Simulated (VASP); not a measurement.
# TiOs (R-3m) in VASP: single point with PBEsol

Aim: the single point of TiOs with PBEsol.

All numbers are computed with VASP 6.6.1; they aren't measurements. Logs are shortened: lines on timing, memory, paths and dates and some standing lists are left out, and cuts for length are marked.

## 1. The cell of the first run

It takes space group R-3m (No. 166, trigonal). The conventional cell has a = 4.312 Å, b = 4.312 Å, c = 5.441 Å, α = 90.00°, β = 90.00°, γ = 120.00°. Within 3.5 Å of Ti (site symmetry -3m) lie 8 Os at 2.65 to 2.72 Å and 6 Ti at 3.08 Å. Within 3.5 Å of Os (site symmetry -3m) lie 8 Ti at 2.65 to 2.72 Å and 6 Os at 3.08 Å.

## 2. Single point, PBEsol (equal xy, yz and zx shear strains of +2 %)

INCAR

```
ALGO = Normal
EDIFF = 1E-6
ENCUT = 520
GGA = PS
ISIF = 2
ISMEAR = -1
LASPH = T
LCHARG = F
LREAL = F
LWAVE = F
NBANDS = 17
NELM = 100
PREC = Accurate
SIGMA = 0.03
```

KPOINTS

```
k-points
0
Gamma
  13 13 13
```

POSCAR

```
TiOs
1.0
    3.0800000000      0.0308000000      0.0308000000
    0.0308000000      3.0800000000      0.0308000000
    0.0308000000      0.0308000000      3.0800000000
Ti Os
1 1
Direct
    0.5000000000      0.5000000000      0.5000000000
    0.0000000000      0.0000000000      0.0000000000
```

Potentials or basis: VASP PAW PBE potentials, release 64 (Ti_sv, Os).

On the command line:

```sh
> cat potpaw_PBE.64/Ti_sv/POTCAR potpaw_PBE.64/Os/POTCAR > POTCAR
> mpirun -np 1 vasp_std > vasp.out
```

OUTCAR:

```text
EDIFF = 1E-6
   ENCUT = 520
   GGA = PS
   ISIF = 2
   ISMEAR = -1
   LASPH = T
   LREAL = F
   NELM = 100
   PREC = Accurate

 ion  position               nearest neighbor table
   1  0.500  0.500  0.500-   2 2.65   2 2.65   2 2.65   2 2.65   2 2.65   2 2.65   2 2.72   2 2.72

   2  0.000  0.000  0.000-   1 2.65   1 2.65   1 2.65   1 2.65   1 2.65   1 2.65   1 2.72   1 2.72

  LATTYP: Found a trigonal (rhomboedric) cell.
 ALAT       =     3.0803079846
 COS(alpha) =     0.0200959808

  Lattice vectors:

 A1 = (   3.0800000000,   0.0308000000,   0.0308000000)
 A2 = (   0.0308000000,   3.0800000000,   0.0308000000)
 A3 = (   0.0308000000,   0.0308000000,   3.0800000000)

Analysis of symmetry for initial positions (statically):
=====================================================================
 Subroutine PRICEL returns:
 Original cell was already a primitive cell.

 Routine SETGRP: Setting up the symmetry group for a
 trigonal (rhombohedral) supercell.

 Subroutine GETGRP returns: Found 12 space group operations
 (whereof 12 operations were pure point group operations)
 out of a pool of 12 trial point group operations.

The static configuration has the point symmetry D_3d.

Analysis of symmetry for dynamics (positions and initial velocities):
=====================================================================
 Subroutine PRICEL returns:
 Original cell was already a primitive cell.

 Routine SETGRP: Setting up the symmetry group for a
 trigonal (rhombohedral) supercell.

 Subroutine GETGRP returns: Found 12 space group operations
 (whereof 12 operations were pure point group operations)
 out of a pool of 12 trial point group operations.

The dynamic configuration has the point symmetry D_3d.

 Subroutine INISYM returns: Found 12 space group operations
 (whereof 12 operations are pure point group operations),
 and found     1 'primitive' translations

----------------------------------------------------------------------------------------

                                     Primitive cell

  volume of cell :      29.2094

  direct lattice vectors                    reciprocal lattice vectors
     3.080000000  0.030800000  0.030800000     0.324739630 -0.003215244 -0.003215244
     0.030800000  3.080000000  0.030800000    -0.003215244  0.324739630 -0.003215244
     0.030800000  0.030800000  3.080000000    -0.003215244 -0.003215244  0.324739630

  length of vectors
     3.080307985  3.080307985  3.080307985     0.324771462  0.324771462  0.324771462

  position of ions in fractional coordinates (direct lattice)
     0.500000000  0.500000000  0.500000000
     0.000000000  0.000000000  0.000000000

  ion indices of the primitive-cell ions
   primitive index   ion index
                 1           1
                 2           2

----------------------------------------------------------------------------------------

 KPOINTS: k-points

Automatic generation of k-mesh.
 Grid dimensions read from file:
 generate k-points for:   13   13   13

 Generating k-lattice:

  Cartesian coordinates                     Fractional coordinates (reciprocal lattice)
     0.024979972 -0.000247326 -0.000247326     0.076923077 -0.000000000 -0.000000000
    -0.000247326  0.024979972 -0.000247326    -0.000000000  0.076923077 -0.000000000
    -0.000247326 -0.000247326  0.024979972    -0.000000000 -0.000000000  0.076923077

  Length of vectors
     0.024982420  0.024982420  0.024982420

  Shift w.r.t. Gamma in fractional coordinates (k-lattice)
     0.000000000  0.000000000  0.000000000

 Subroutine IBZKPT returns following result:
 ===========================================

 Found    231 irreducible k-points:

 Following reciprocal coordinates:
            Coordinates               Weight
  0.000000  0.000000  0.000000      1.000000
  0.076923 -0.000000 -0.000000      6.000000
  0.153846 -0.000000 -0.000000      6.000000
  0.230769 -0.000000 -0.000000      6.000000
  0.307692 -0.000000 -0.000000      6.000000
  0.384615 -0.000000 -0.000000      6.000000
[... 16 lines left out ...]
  0.384615  0.153846 -0.000000     12.000000
  0.461538  0.153846 -0.000000     12.000000
 [... further k-points ...]
   k-points           NKPTS =    231   k-points in BZ     NKDIM =    231   number of bands    NBANDS=     17
   number of dos      NEDOS =    301   number of ions     NIONS =      2
   total plane-waves  NPLWV =  13824
   dimension x,y,z NGX =    24 NGY =   24 NGZ =   24
   dimension x,y,z NGXF=    48 NGYF=   48 NGZF=   48
   ions per type =               1   1
   NGX,Y,Z   is equivalent  to a cutoff of  12.95, 12.95, 12.95 a.u.
   NGXF,Y,Z  is equivalent  to a cutoff of  25.91, 25.91, 25.91 a.u.
 SYSTEM =  unknown system
   PREC   = accura    normal or accurate (medium, high low for compatibility)
   ISTART =      0    job   : 0-new  1-cont  2-samecut
   ICHARG =      2    charge: 1-file 2-atom 10-const
   ISPIN  =      1    spin polarized calculation?
   LNONCOLLINEAR =      F non collinear calculations
   LSORBIT =      F    spin-orbit coupling
   LASPH  =      T    aspherical Exc in radial PAW
   ENCUT  =  520.0 eV  38.22 Ry    6.18 a.u.   5.73  5.73  5.73*2*pi/ulx,y,z
   NELM   =    100;   NELMIN=  2; NELMDL= -5     # of ELM steps
   EDIFF  = 0.1E-05   stopping-criterion for ELM
   LREAL  =      F    real-space projection
   EDIFFG = 0.1E-04   stopping-criterion for IOM
   NSW    =      0    number of steps for IOM
   IBRION =     -1    ionic relax: 0-MD 1-quasi-New 2-CG
   NFREE  =      0    steps in history (QN), initial steepest desc. (CG)
   ISIF   =      2    stress and relaxation
   ISYM   =      2    0-nonsym 1-usesym 2-fastsym
   POTIM  = 0.5000    time-step for ionic-motion
   TEBEG  =    0.0;   TEEND  =   0.0 temperature during run
   PSTRESS=    0.0 pullay stress
   NELECT =      20.0000    total number of electrons
   NUPDOWN=      -1.0000    fix difference up-down
   EMIN   =  10.00;   EMAX   =-10.00  energy-range for DOS
   EFERMI =   0.00;   METHOD = LEGACY
   ISMEAR =    -1;   SIGMA  =   0.03  broadening in eV -4-tet -1-fermi 0-gaus
   EFERMI_NEDOS =   21; number of points for ismear=-14 and -15
   IALGO  =     38    algorithm
   IMIX   =      4    mixing-type and parameters
     AMIX     =   0.40;   BMIX     =  1.00
     AMIX_MAG =   1.60;   BMIX_MAG =  1.00
  volume/ion in A,a.u.               =      14.60        98.56
  Fermi-wavevector in a.u.,A,eV,Ry     =   1.442926  2.726734 28.327795  2.082034
  Thomas-Fermi vector in A             =   2.561391
   LORBIT       =      0    0 simple, 1 ext, 2 COOP (PROOUT), +10 PAW based schemes
   GGA     = PS    functional components
   LHFCALC =     F    Hartree Fock is set to
   AEXX    =    0.0000 exact exchange contribution
   IVDW    =     0    specifies the selected vdW correction
   LEPSILON=     F    determine dielectric tensor
   LRPA    =     F    only Hartree local field effects (RPA)
 non-spin polarized calculation
  energy-cutoff  :      520.00
  volume of cell :       29.21
 maximum number of plane-waves:       800
   NGX = 11   NGY = 11   NGZ = 11

 number of electron      20.0000006 magnetization

 Free energy of the ion-electron system (eV)
  ---------------------------------------------------
  ext. energy  EPLUGINS =         0.00000000
  ---------------------------------------------------
  free energy    TOTEN  =       -22.00401134 eV

  energy without entropy =      -22.00289193  energy(sigma->0) =      -22.00345164

 E-fermi :   9.2866     XC(G=0): -13.2263

 val. band max:        9.2662646247   @ k =   0.4615   0.3846  -0.0000
 cond. band min:       9.3366751896   @ k =  -0.4615   0.4615   0.0769
 fundamental gap:      0.0704105650
 Fermi energy:         9.2865630010

 k-point     1 :       0.0000    0.0000    0.0000
  band No.  band energies     occupation
      1     -47.5008      2.00000
      2     -23.7450      2.00000
      3     -23.7450      2.00000
      4     -23.7370      2.00000
      5       0.7152      2.00000
      6       3.9766      2.00000
[... 9 lines left out ...]
     16      18.0915      0.00000
     17      18.3262      0.00000

 k-point     2 :       0.0769   -0.0000   -0.0000
  band No.  band energies     occupation
      1     -47.4993      2.00000
      2     -23.7576      2.00000
      3     -23.7448      2.00000
      4     -23.7385      2.00000
      5       0.8449      2.00000
      6       4.0383      2.00000
[... 9 lines left out ...]
     16      17.7653      0.00000
     17      18.5976      0.00000

 k-point     3 :       0.1538   -0.0000   -0.0000
  band No.  band energies     occupation
      1     -47.4951      2.00000
      2     -23.7971      2.00000
      3     -23.7443      2.00000
      4     -23.7378      2.00000
      5       1.2212      2.00000
      6       4.2196      2.00000
[... 9 lines left out ...]
     16      16.6341      0.00000
     17      19.6495      0.00000

 k-point     4 :       0.2308   -0.0000   -0.0000
  band No.  band energies     occupation
      1     -47.4891      2.00000
      2     -23.8530      2.00000
      3     -23.7435      2.00000
      4     -23.7363      2.00000
      5       1.8030      2.00000
      6       4.5085      2.00000
[... 9 lines left out ...]
     16      15.2792      0.00000
     17      21.0558      0.00000
[... 343 lines left out ...]
      1     -47.4787      2.00000
      2     -23.9026      2.00000
      3     -23.7842      2.00000
      4     -23.7336      2.00000
      5       2.8205      2.00000
      6       4.9519      2.00000
[... 9 lines left out ...]
     16      14.8544      0.00000
     17      20.6594      0.00000

 k-point    23 :       0.3846    0.1538   -0.0000
  band No.  band energies     occupation
      1     -47.4737      2.00000
      2     -23.9488      2.00000
      3     -23.7816      2.00000
      4     -23.7318      2.00000
      5       3.4361      2.00000
      6       5.1962      2.00000
[... 9 lines left out ...]
     16      13.6318      0.00000
     17      21.6853      0.00000

 k-point    24 :       0.4615    0.1538   -0.0000
  band No.  band energies     occupation
      1     -47.4709      2.00000
      2     -23.9751      2.00000
      3     -23.7803      2.00000
      4     -23.7309      2.00000
      5       3.8645      2.00000
      6       5.3182      2.00000
[... 9 lines left out ...]
     16      12.9852      0.00000
     17      22.2782      0.00000

 [... further k-points ...]

------------------------ aborting loop because EDIFF is reached ----------------------------------------

  FORCE on cell =-STRESS in cart. coord.  units (eV):
  Direction    XX          YY          ZZ          XY          YZ          ZX
  --------------------------------------------------------------------------------------
  -------------------------------------------------------------------------------------
  Total       -0.8233490     -0.8233490     -0.8233490     -0.4254802     -0.4254802     -0.4254802
  in kB      -45.1618598    -45.1618598    -45.1618598    -23.3381910    -23.3381910    -23.3381910
  external PRESSURE =     -45.1618598 kB  Pullay stress =       0.0000000 kB

 VOLUME and BASIS-vectors are now :
 -----------------------------------------------------------------------------
  energy-cutoff  :      520.00
  volume of cell :       29.21
      direct lattice vectors                 reciprocal lattice vectors
     3.080000000  0.030800000  0.030800000     0.324739630 -0.003215244 -0.003215244
     0.030800000  3.080000000  0.030800000    -0.003215244  0.324739630 -0.003215244
     0.030800000  0.030800000  3.080000000    -0.003215244 -0.003215244  0.324739630

 POSITION                                       TOTAL-FORCE (eV/Angst)
 -----------------------------------------------------------------------------------
      1.57080      1.57080      1.57080        -0.000000      0.000000      0.000000
      0.00000      0.00000      0.00000         0.000000     -0.000000      0.000000
 -----------------------------------------------------------------------------------
    total drift:                                0.000000      0.000000     -0.000000

  FREE ENERGIE OF THE ION-ELECTRON SYSTEM (eV)
  ---------------------------------------------------
  free  energy   TOTEN  =       -22.0040113435 eV

  energy  without entropy=      -22.0028919297  energy(sigma->0) =      -22.00345164
```

It took 25 s on 1 thread of Intel Xeon 6975P-C (Granite Rapids), shared host; peak memory 0.23 GiB.

What came out:

```
Free energy            : -22.0040 eV
Pressure               : -4.5 GPa
Band gap on the k mesh : zero (bands 10 and 11 overlap by 1.07 eV)
```

Levels at points of the mesh, in eV from the Fermi level:
| k point | band 6 | band 7 | band 8 | band 9 | band 10 | band 11 | band 12 | band 13 | band 14 | band 15 |
| --- | --- | --- | --- | --- | --- | --- | --- | --- | --- | --- |
| (0.00, 0.00, 0.00) | -5.31 | -5.31 | -1.50 | -1.50 | -1.09 | 1.84 | 1.84 | 3.39 | 3.80 | 3.80 |

Caveat: the cell differs from its parent crystal (equal xy, yz and zx shear strains of +2 %); the cell stands under tension; the PAW data sets were made with another functional, which shifts forces and pressure a little; spin-orbit coupling is left out, which moves the levels of the heavy elements.

The gap in the log of VASP goes by the Fermi energy; the results here count the filled bands.